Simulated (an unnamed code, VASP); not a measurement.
## Cs (bcc) in two plane-wave programs

Wanted: the spread between two codes on one cell, functional and k mesh. The cell is taken from a series of runs on this material, whose earlier steps may have relaxed, scaled, displaced or heated it; both programs get it as it stands.

Program: the unnamed code. Level of theory: plane waves, with VASP 6.6.1 beside it; B3LYP. Results are calculated unless marked as measured.

## (1) Set-up

It takes space group Im-3m (No. 229, cubic). Conventional cell: a = 6.045 Å, b = 6.045 Å, c = 6.045 Å, α = 90.00°, β = 90.00°, γ = 90.00°.

## (2) VASP: single point, B3LYP

With cell and atoms fixed, the geometry can't cause a difference; cores, projectors, grids and the points listed under the comparison can.

Lines of VASP's logs that name or quote its potential files are left out.

The run reads the wave functions of an earlier VASP run, which isn't shown here.

Contents of INCAR:

```
SYSTEM = Cs
PREC = Accurate
ENCUT = 400
EDIFF = 1E-06
NELM = 100
ISMEAR = -1
SIGMA = 0.05
LREAL = .FALSE.
ALGO = Normal
LHFCALC = .TRUE.
AEXX = 0.2
GGA = B3
AGGAX = 0.72
AGGAC = 0.81
ALDAC = 0.19
LASPH = .TRUE.
NBANDS = 10
PRECFOCK = Fast
LORBIT = 11
LWAVE = .FALSE.
LCHARG = .FALSE.
KPAR = 4
ISIF = 2
```

Contents of POSCAR:

```
Cs
1.0
   -3.0225000000      3.0225000000      3.0225000000
    3.0225000000     -3.0225000000      3.0225000000
    3.0225000000      3.0225000000     -3.0225000000
Cs
1
Direct
    0.0000000000      0.0000000000      0.0000000000
```

Contents of KPOINTS:

```
Automatic mesh
0
Gamma
5 5 5
0 0 0
```

Potentials, in the order of the species: Cs_sv (PBE family, release 64).

Run with:

```sh
$ mpirun -np 4 vasp_std
```

Numbers of over 12 decimals in the logs are rounded to 6 here.

Output:

```text
[banner, memory and clock lines left out]
running    4 mpi-ranks, on    1 nodes
 distrk:  each k-point on    1 cores,    4 groups
 distr:  one band on    1 cores,    1 groups

 POSCAR found type information on POSCAR Cs
 POSCAR found :  1 types and       1 ions
|                                                                             |
|               ----> ADVICE to this user running VASP <----                  |
|                                                                             |
|     You enforced a specific xc type in the INCAR file but a different       |
|     [... a line on the potential file left out ...]
|     I HOPE YOU KNOW WHAT YOU ARE DOING!                                     |
|                                                                             |

 LDA part: xc-table for (Slater(with rela. corr.)+VWN3), standard interpolation
 found WAVECAR, reading the header
 POSCAR, INCAR and KPOINTS ok, starting setup
 FFT: planning ... GRIDC
 FFT: planning ... GRID_SOFT
 FFT: planning ... GRID
 reading WAVECAR
 the WAVECAR file was read successfully
 initial charge from wavefunction
 entering main loop
       N       E                     dE             d eps       ncg     rms          rms(c)
DAV:   1    -0.739245445460E+00   -0.73925E+00   -0.30642E-01   200   0.403E+00    0.865E-01
DAV:   2    -0.739904860161E+00   -0.65941E-03   -0.22355E-03   238   0.266E-01    0.536E-01
DAV:   3    -0.739582941352E+00    0.32192E-03   -0.69553E-04   242   0.156E-01    0.315E-01
DAV:   4    -0.739553731456E+00    0.29210E-04   -0.23414E-04   228   0.906E-02    0.183E-01
DAV:   5    -0.739571396752E+00   -0.17665E-04   -0.61034E-05   214   0.482E-02    0.107E-01
DAV:   6    -0.739588190674E+00   -0.16794E-04   -0.17744E-05   208   0.260E-02    0.626E-02
DAV:   7    -0.739599257706E+00   -0.11067E-04   -0.67678E-06   212   0.151E-02    0.367E-02
DAV:   8    -0.739605943748E+00   -0.66860E-05   -0.32013E-06   204   0.944E-03    0.215E-02
DAV:   9    -0.739609851656E+00   -0.39079E-05   -0.16754E-06   206   0.623E-03    0.127E-02
DAV:  10    -0.739612098826E+00   -0.22472E-05   -0.91392E-07   194   0.424E-03    0.747E-03
DAV:  11    -0.739613378851E+00   -0.12800E-05   -0.50775E-07   184   0.293E-03    0.443E-03
DAV:  12    -0.739614103107E+00   -0.72426E-06   -0.28090E-07   114   0.206E-03
   1 F= -.73961410E+00 E0= -.73364415E+00  d E =-.119399E-01
```

Parts of OUTCAR (step 2):

```text
ion  position               nearest neighbor table
   1  0.000  0.000  0.000-

  LATTYP: Found a body centered cubic cell.
 ALAT       =     6.0450000000

 Subroutine GETGRP returns: Found 48 space group operations
 (whereof 48 operations were pure point group operations)

The static configuration has the point symmetry O_h .

 Found     10 irreducible k-points:

   k-points           NKPTS =     10   k-points in BZ     NKDIM =    125   number of bands    NBANDS=     10

   dimension x,y,z NGX =    36 NGY =   36 NGZ =   36
   dimension x,y,z NGXF=    72 NGYF=   72 NGZF=   72

   ENCUT  =  400.0 eV  29.40 Ry    5.42 a.u.   8.54  8.54  8.54*2*pi/ulx,y,z

   NELECT =       9.0000    total number of electrons

 k-points in reciprocal lattice and weights: Automatic mesh
   0.00000000  0.00000000  0.00000000       0.008
   0.20000000  0.00000000  0.00000000       0.096
   0.40000000  0.00000000  0.00000000       0.096
   0.20000000  0.20000000  0.00000000       0.192
   0.40000000  0.20000000  0.00000000       0.192
   0.20000000  0.20000000  0.20000000       0.064
  -0.20000000  0.20000000  0.20000000       0.048
  -0.40000000  0.40000000  0.20000000       0.192
  -0.40000000 -0.40000000  0.20000000       0.064
  -0.40000000  0.40000000  0.40000000       0.048

  exchange ACFDT corr.  =         0.00000000  see jH, gK, PRB 81, 115126

 average (electrostatic) potential at core
       1 -48.9382

 E-fermi :   1.0009

 k-point     1 :       0.0000    0.0000    0.0000
  band No.  band energies     occupation
      1     -25.1698      2.00000
      2     -11.1002      2.00000
      3     -11.1002      2.00000
      4     -11.1002      2.00000
      5      -1.4554      2.00000
      6       3.7692      0.00000
      7       3.7692      0.00000
      8       3.7692      0.00000
      9       4.6953      0.00000
     10       4.6953      0.00000

 k-point     2 :       0.2000    0.0000    0.0000
  band No.  band energies     occupation
      1     -25.1668      2.00000
      2     -11.1605      2.00000
      3     -11.1193      2.00000
      4     -11.1002      2.00000
      5      -0.9163      2.00000
      6       3.2633      0.00000
      7       3.3862      0.00000
      8       4.2425      0.00000
      9       4.4740      0.00000
     10       4.6752      0.00000

 k-point     3 :       0.4000    0.0000    0.0000
  band No.  band energies     occupation
      1     -25.1618      2.00000
      2     -11.2525      2.00000
      3     -11.1495      2.00000
      4     -11.1000      2.00000
      5       0.3822      1.99999
      6       2.3440      0.00000
      7       2.9547      0.00000
      8       4.5902      0.00000
      9       4.9728      0.00000
     10       5.5635      0.00000

  Total        0.1648171      0.1648171      0.1648171      0.0000000      0.0000000     -0.0000000
  in kB        2.3908595      2.3908595      2.3908595      0.0000000      0.0000000     -0.0000000
  external PRESSURE =       2.3908595 kB  Pullay stress =       0.0000000 kB

  energy-cutoff  :      400.00
  volume of cell :      110.45
      direct lattice vectors                 reciprocal lattice vectors
    -3.022500000  3.022500000  3.022500000     0.000000000  0.165425972  0.165425972
     3.022500000 -3.022500000  3.022500000     0.165425972  0.000000000  0.165425972
     3.022500000  3.022500000 -3.022500000     0.165425972  0.165425972  0.000000000

 POSITION                                       TOTAL-FORCE (eV/Angst)
 -----------------------------------------------------------------------------------
      0.00000      0.00000      0.00000         0.000000     -0.000000      0.000000
 -----------------------------------------------------------------------------------
    total drift:                               -0.000000      0.000000      0.000000

  FREE ENERGIE OF THE ION-ELECTRON SYSTEM (eV)
  ---------------------------------------------------
  free  energy   TOTEN  =        -0.7396141031 eV

  energy  without entropy=       -0.7276741981  energy(sigma->0) =       -0.73364415

 total charge
# of ion       s       p       d       tot
------------------------------------------
    1        2.136   4.670   0.009   6.815

[... 3 further parts left out ...]
```

The k-mesh is coarse for a metal.

The run ends at a pressure of 0.24 GPa.

## (3) the unnamed code: single point, B3LYP

The unnamed code runs on its default PAW (the set named soft_2) files.

The same cell, functional (in two slightly different forms), mesh and smearing now go to the unnamed code.

Contents of input.yaml:

```yaml
crystal:
  lattice:
    - [-3.0225, 3.0225, 3.0225]
    - [3.0225, -3.0225, 3.0225]
    - [3.0225, 3.0225, -3.0225]
  atoms:
    - { symbol: Cs, position: [0.0, 0.0, 0.0] }
basis:
  ecutwfc: 420
  xc_grid: 2
hamiltonian:
  xc: b3lyp
kpoints:
  mp_grid: { grid: [5, 5, 5] }
scf:
  occupations: { method: fermi_dirac, width: 0.05 }
  max_iter: 150
output:
  forces: true
  stress: true
checkpoint:
  write: "../Cs.b3lyp.run"
  compress: false
  write_wavefunctions: false
  write_every: 100000
```

Run with:

```sh
$ dft run input.yaml --threads 8 --pin off --max-ram 13189MiB --backend cpu --events-out ev --progress --plain --runs-dir out
```

Output:

```text
Warning: output.stress: scf.convergence.dr2_threshold = 1e-7 eV (the SCF's general default) is looser than the 1e-10 eV advised for a printed stress (1e-10 eV for each atom of the cell: 1). What an SCF threshold leaves in a stress goes as its square root, and in the free energy as the threshold itself, and one threshold admits the most on a small cell: [figures from the program's tests cut] Set scf.convergence.dr2_threshold to 1e-10 eV or tighter. The threshold is an SCF's pass mark: one that does not reach it within its budget of iterations ends unconverged, or closes short of it on a stop that the run arms, and scf.convergence.dr2_threshold's page says what that costs each kind of run
Warning: output.stress: scf.exx.energy_threshold = 1e-6 eV is looser than the 1e-8 eV advised for a stress under a hybrid functional (1e-8 eV for each atom of the cell: 1). Every SCF of the exchange loop can meet its threshold on dr2 while the loop round them stops early: no threshold on dr2 bounds what that leaves in the stress. Set scf.exx.energy_threshold to 1e-8 eV or tighter. The threshold is the loop's pass mark: a loop that does not reach it within its budget of cycles ends unconverged, and scf.exx.energy_threshold's page has the law
Engine: dft, aarch64-unknown-linux-gnu
Pseudopotentials: kind: paw
Pseudopotential: Cs, paw, valence charge 9, recommended cutoff 420 eV (normal), Cs.paw
Functional definition: B3LYP
  parameter a0 = 0.2
  parameter ax = 0.72
  parameter ac = 0.81
  exchange = (1 - a0 - ax)*slater_x + ax*b88_x + a0*exact_x
  correlation = (1 - ac)*vwn_rpa_c + ac*lyp_c
Crystal: 1 atoms, lattice volume = 110.448 Å³
Basis set: ecut = 420 eV, 2171 PW (Γ), exchange–correlation on 72×72×72 points (8 copies of the dense FFT grid, shifted against one another)
Bands: 9, of which v1, the nominal top of the filled ones, is band 5 counted from 1 (4 counted from 0)
Symmetry: 48 space group operations
Space group: Im-3m (ITA 229), of the structure as read, at distance tolerance 4.8e-5 Å
k-points: 10 of 125
Non-local potential: Cs, projectors of the file, l = 0: 3, l = 1: 2, l = 2: 2, l = 3: 2
PAW form: soft (Blöchl's): semilocal exchange-correlation on the pseudo side does not see the compensation charge
PAW frozen core: Cs, regenerated for the run's functional, and the local potential with it (the file was generated under x = pbe(κ = 0.804, μ = 0.219515), c = pbe(β = 0.066725))
PAW one-centre angular grid: Cs, 194 points (default); XC on 64 Gauss nodes
Initial density: superposition of atomic densities (neutral atoms: chi_scale 0, normalization atom), corrected by the library's trained network
Initial wavefunctions: pseudopotential atomic-orbital guess
Functional: x = 0.1 slater + 0.9 b88, c = 0.19 vwn_rpa + 0.81 lyp, warm-up for x = 0.08 slater + 0.72 b88 + 0.2 exact, c = 0.19 vwn_rpa + 0.81 lyp
SCF iter   1: F=—  HF=-5683.203723 eV  |F-HF|=—  |Δ(HF+E_count)|=         —  Δρ=1.14e-3  dr2=1.20e-3  ethr=1.77e-3  ⟨swp⟩=14.2  Hψ=642  notcnv=1
preconditioner: auto → none  [insulator: Δε(μ)=0.378 eV  Ē_g=2.699 eV  σ=0.050 eV  W_gap=0.69  n_scr=12 (ndim 8)  ℏωp=3.5 eV  f_vac=0.000  D(μ)=1.68/eV (n_scr^D=12)]
SCF iter   2: F=—  HF=-5683.206016 eV  |F-HF|=—  |Δ(HF+E_count)|=   2.29e-3  Δρ=6.51e-4  dr2=3.81e-4  ethr=1.33e-5  ⟨swp⟩=5.4  Hψ=311  notcnv=0  defer=10
iter 3 solved again at ethr=5.29e-8 eV; its pass at ethr=4.23e-6 eV (dr2=4.76e-6 eV) is discarded
SCF iter   3: F=—  HF=-5683.207183 eV  |F-HF|=—  |Δ(HF+E_count)|=   1.17e-3  Δρ=5.33e-5  dr2=4.36e-6  ethr=5.29e-8  ⟨swp⟩=4.7  Hψ=443  notcnv=0
SCF iter   4: F=—  HF=-5683.207210 eV  |F-HF|=—  |Δ(HF+E_count)|=   2.68e-5  Δρ=1.93e-5  dr2=4.62e-7  ethr=4.85e-8  ⟨swp⟩=3.9  Hψ=185  notcnv=0
SCF iter   5: F=—  HF=-5683.207215 eV  |F-HF|=—  |Δ(HF+E_count)|=   5.38e-6  Δρ=2.04e-6  dr2=4.90e-9  ethr=5.13e-9  ⟨swp⟩=5.3  Hψ=202  notcnv=0
SCF iter   6: F=-5683.207215 eV  HF=-5683.207215 eV  |F-HF|=9.17e-10  |Δ(HF+E_count)|=   1.20e-7  Δρ=5.28e-7  dr2=2.66e-10  ethr=5.45e-11  ⟨swp⟩=5.7  Hψ=239  notcnv=0
SCF 1 converged in 6 iterations: F = -5683.207215 eV  dr2 = 2.66e-10
  greatest PAW one-centre occupation: 0.932 electrons in one spin orbital (limit 2), on the Cs atom at site 0 (counted from 0), in its partial waves of l = 0
Initial density: handed on by an earlier stage of this run
Initial wavefunctions: those handed on with the density
Functional: x = 0.08 slater + 0.72 b88 + 0.2 exact, c = 0.19 vwn_rpa + 0.81 lyp
Frozen-core exchange: fock
iter 1 solved again at ethr=3.57e-6 eV; its pass at ethr=1.00e-1 eV (dr2=3.21e-4 eV) is discarded
SCF iter   1: F=—  HF=-5686.720225 eV  |F-HF|=—  |Δ(HF+E_count)|=         —  Δρ=7.36e-4  dr2=4.69e-4  ethr=3.57e-6  ⟨swp⟩=9.1  Hψ=608  notcnv=0
preconditioner: auto → none  [insulator: Δε(μ)=0.631 eV  Ē_g=3.481 eV  σ=0.050 eV  W_gap=0.69  n_scr=12 (ndim 8)  ℏωp=3.5 eV  f_vac=0.000  D(μ)=1.65/eV (n_scr^D=12)]
SCF iter   2: F=—  HF=-5686.720226 eV  |F-HF|=—  |Δ(HF+E_count)|=   1.63e-6  Δρ=3.26e-4  dr2=1.48e-4  ethr=3.57e-6  ⟨swp⟩=2.8  Hψ=158  notcnv=0
SCF iter   3: F=—  HF=-5686.720284 eV  |F-HF|=—  |Δ(HF+E_count)|=   5.75e-5  Δρ=5.85e-5  dr2=9.26e-5  ethr=6.82e-7  ⟨swp⟩=2.8  Hψ=147  notcnv=0
SCF iter   4: F=—  HF=-5686.721095 eV  |F-HF|=—  |Δ(HF+E_count)|=   8.11e-4  Δρ=5.00e-5  dr2=6.01e-6  ethr=3.22e-8  ⟨swp⟩=5.4  Hψ=338  notcnv=0  defer=1
SCF iter   5: F=—  HF=-5686.721101 eV  |F-HF|=—  |Δ(HF+E_count)|=   6.28e-6  Δρ=9.27e-6  dr2=3.01e-6  ethr=3.22e-8  ⟨swp⟩=3.3  Hψ=153  notcnv=0
SCF iter   6: F=-5686.721123 eV  HF=-5686.721123 eV  |F-HF|=1.50e-7  |Δ(HF+E_count)|=   2.14e-5  Δρ=8.45e-6  dr2=2.14e-7  ethr=8.65e-10  ⟨swp⟩=6.1  Hψ=379  notcnv=0  defer=2
SCF 2 stopped early in 6 iterations: F = -5686.721123 eV  dr2 = 2.14e-7
  greatest PAW one-centre occupation: 0.934 electrons in one spin orbital (limit 2), on the Cs atom at site 0 (counted from 0), in its partial waves of l = 0
hybrid outer 1: dexx = +1.000e-3 eV, tail = 1.87e-6 eV
Frozen-core exchange: fock
SCF iter   1: F=—  HF=-5686.721147 eV  |F-HF|=—  |Δ(HF+E_count)|=         —  Δρ=1.06e-5  dr2=7.55e-7  ethr=1.04e-7  ⟨swp⟩=5.9  Hψ=242  notcnv=0
preconditioner: auto → none  [insulator: Δε(μ)=0.626 eV  Ē_g=3.488 eV  σ=0.050 eV  W_gap=0.69  n_scr=12 (ndim 8)  ℏωp=3.5 eV  f_vac=0.000  D(μ)=1.65/eV (n_scr^D=12)]
SCF iter   2: F=—  HF=-5686.721147 eV  |F-HF|=—  |Δ(HF+E_count)|=   3.28e-8  Δρ=3.10e-6  dr2=6.70e-7  ethr=1.14e-9  ⟨swp⟩=3.4  Hψ=169  notcnv=0
SCF iter   3: F=—  HF=-5686.721160 eV  |F-HF|=—  |Δ(HF+E_count)|=   1.30e-5  Δρ=6.76e-6  dr2=9.71e-8  ethr=7.50e-11  ⟨swp⟩=5.5  Hψ=335  notcnv=0  defer=3
SCF iter   4: F=-5686.721160 eV  HF=-5686.721160 eV  |F-HF|=6.84e-10  |Δ(HF+E_count)|=   4.83e-8  Δρ=1.16e-6  dr2=4.26e-9  ethr=7.50e-11  ⟨swp⟩=3.8  Hψ=204  notcnv=0  defer=1
SCF 3 converged in 4 iterations: F = -5686.721160 eV  dr2 = 4.26e-9
  Residual-converged pass: ⟨swp⟩=3.0  Hψ=175  notcnv=0  max |occ|·‖R‖ = 2.3e-6 eV (tolerance 2.4e-6 eV)  dr2=4.29e-9  dr2_onsite=1.29e-10  max |Δocc| = 6.3e-13
hybrid outer 2: dexx = +7.560e-8 eV, tail = 9.37e-9 eV, Δε = 5.50e-4 eV (about 3.75e-5 eV left of the loop's levels)
hybrid SCF converged: 2 outer / 10 inner (+6 warm-up), last move |dexx| = 7.56e-8 eV, tail = 9.37e-9 eV
Stability not checked: this state was not tested for a lower state beside it, because the functional holds exact exchange (a hybrid, or Hartree-Fock), whose exchange loop this test does not read (fock_operator; see scf.lower_state_search)
Free energy (F): -5686.721160 eV
Frozen-core exchange: fock
Harris-Foulkes:  -5686.721160 eV  (|F-HF|=6.84e-10)
Internal energy: -5686.709217 eV  (E = F + TS)
E sigma→0 (E₀):  -5686.715188 eV
Entropy (-TS):   -0.011943 eV (-11.943 meV/atom)
Fermi energy:    2.837668 eV
--- Per-component energies (eV) ---
  E_band       = -100.891429
  E_kinetic    = 140.562855
  E_local      = -386.292315  (includes V_loc(G=0)·N_el)
  E_nonlocal   = 30.948746
  E_hartree    = 134.912064
  E_xc         = -140.950322
  E_vxc        = -100.618455  (∫ρ·V_xc dr)
  E_exx        = -15.285009  (= α·E_x^exact, valence–valence)
  E_paw        = -5099.474489  (= ΣΔE_a)
  E_vpaw       = -24.747003  (= ΣTr[D̂ρ^β])
  E_aug_tail   = -0.000001  (compensation charges beyond the density's cutoff)
  E_ewald      = -351.091596
  E_core_change = -0.039150  (= ΣΔE_core)
  E_smearing   = -0.011943  (= −TS)
  E_closure    = -0.000000  (closes the sum)
  Σ components = -5686.721160   (vs F -5686.721160, Δ=0.00e0)
--- Forces (eV/Å), atoms counted from 1 ---
  atom   1  Cs     0.00000000     0.00000000     0.00000000
  max |Σ_I F_I| component: 1.56e-31 eV/Å
--- Stress (GPa, compression-positive) ---
        0.252588       0.000000      -0.000000
       -0.000000       0.252588      -0.000000
        0.000000       0.000000       0.252588
  P = ⅓ Tr σ = 0.2526 GPa (2.526 kbar)
--- Band table (eV; the first three rows and the last of 10) ---
  k-point 0: bands = ["-23.3753", "-9.2617", "-9.2617", "-9.2617", "0.3963", "5.6163", "5.6163"]
  k-point 1: bands = ["-23.3723", "-9.3220", "-9.2808", "-9.2618", "0.9157", "5.1040", "5.2311"]
  k-point 2: bands = ["-23.3673", "-9.4138", "-9.3110", "-9.2616", "2.2511", "4.1812", "4.8011"]
  k-point 9: bands = ["-23.3609", "-9.3776", "-9.3670", "-9.3670", "3.6118", "3.8636", "5.7357"]
  guard bands above this table: 2 of the run's 9 bands. The solve was not asked for them (output.publish_guard_bands: true or output.eigenvalues: true publishes all)
```

Elapsed: 11 s, on 8 threads of Arm Neoverse N1, shared host; peak memory 1.5 GiB.

The run ends at a pressure of 0.25 GPa.

## (4) Side by side

Known differences besides the potentials themselves: exact exchange at q = 0 is treated differently, which shows on coarse meshes; VASP keeps PBE cores, the unnamed code makes them for the functional; the cutoff is 420 eV in the unnamed code and 400 eV in VASP; VASP's log shows a relativistic correction to its local exchange, the unnamed code's none; VASP takes a coarser grid for exact exchange (PRECFOCK = Fast). Total energies have different zeros and are not compared.

The two programs side by side:

```
      quantity  unnamed  VASP  difference
pressure (GPa)    0.25  0.24       +0.01
```

## (5) Summary of results

```json
{"difference in pressure (single point, B3LYP)": "0.013 GPa"}
```

In words: The difference in pressure is 0.013 GPa (single point, B3LYP), within the 1 GPa picked in this series as the mark of a large difference. Such differences can come from data sets, numerical settings and the points named under the comparisons, not from the functional's error against experiment.

[Lines on the potential files, build, host, timing and source positions are cut from VASP's logs without a mark.]

[Logs are printed without paths, hosts, clocks, repeated set-up lines and the standing remarks that a program may print on its own settings, such as how far it seeks lower states.]

[Hosts, paths, dates, database ids (printed as entryN), source tags and the programs' standing remarks are cut or masked in the printed files.]

[VASP runs that did not converge can be left out without a line of their own.]
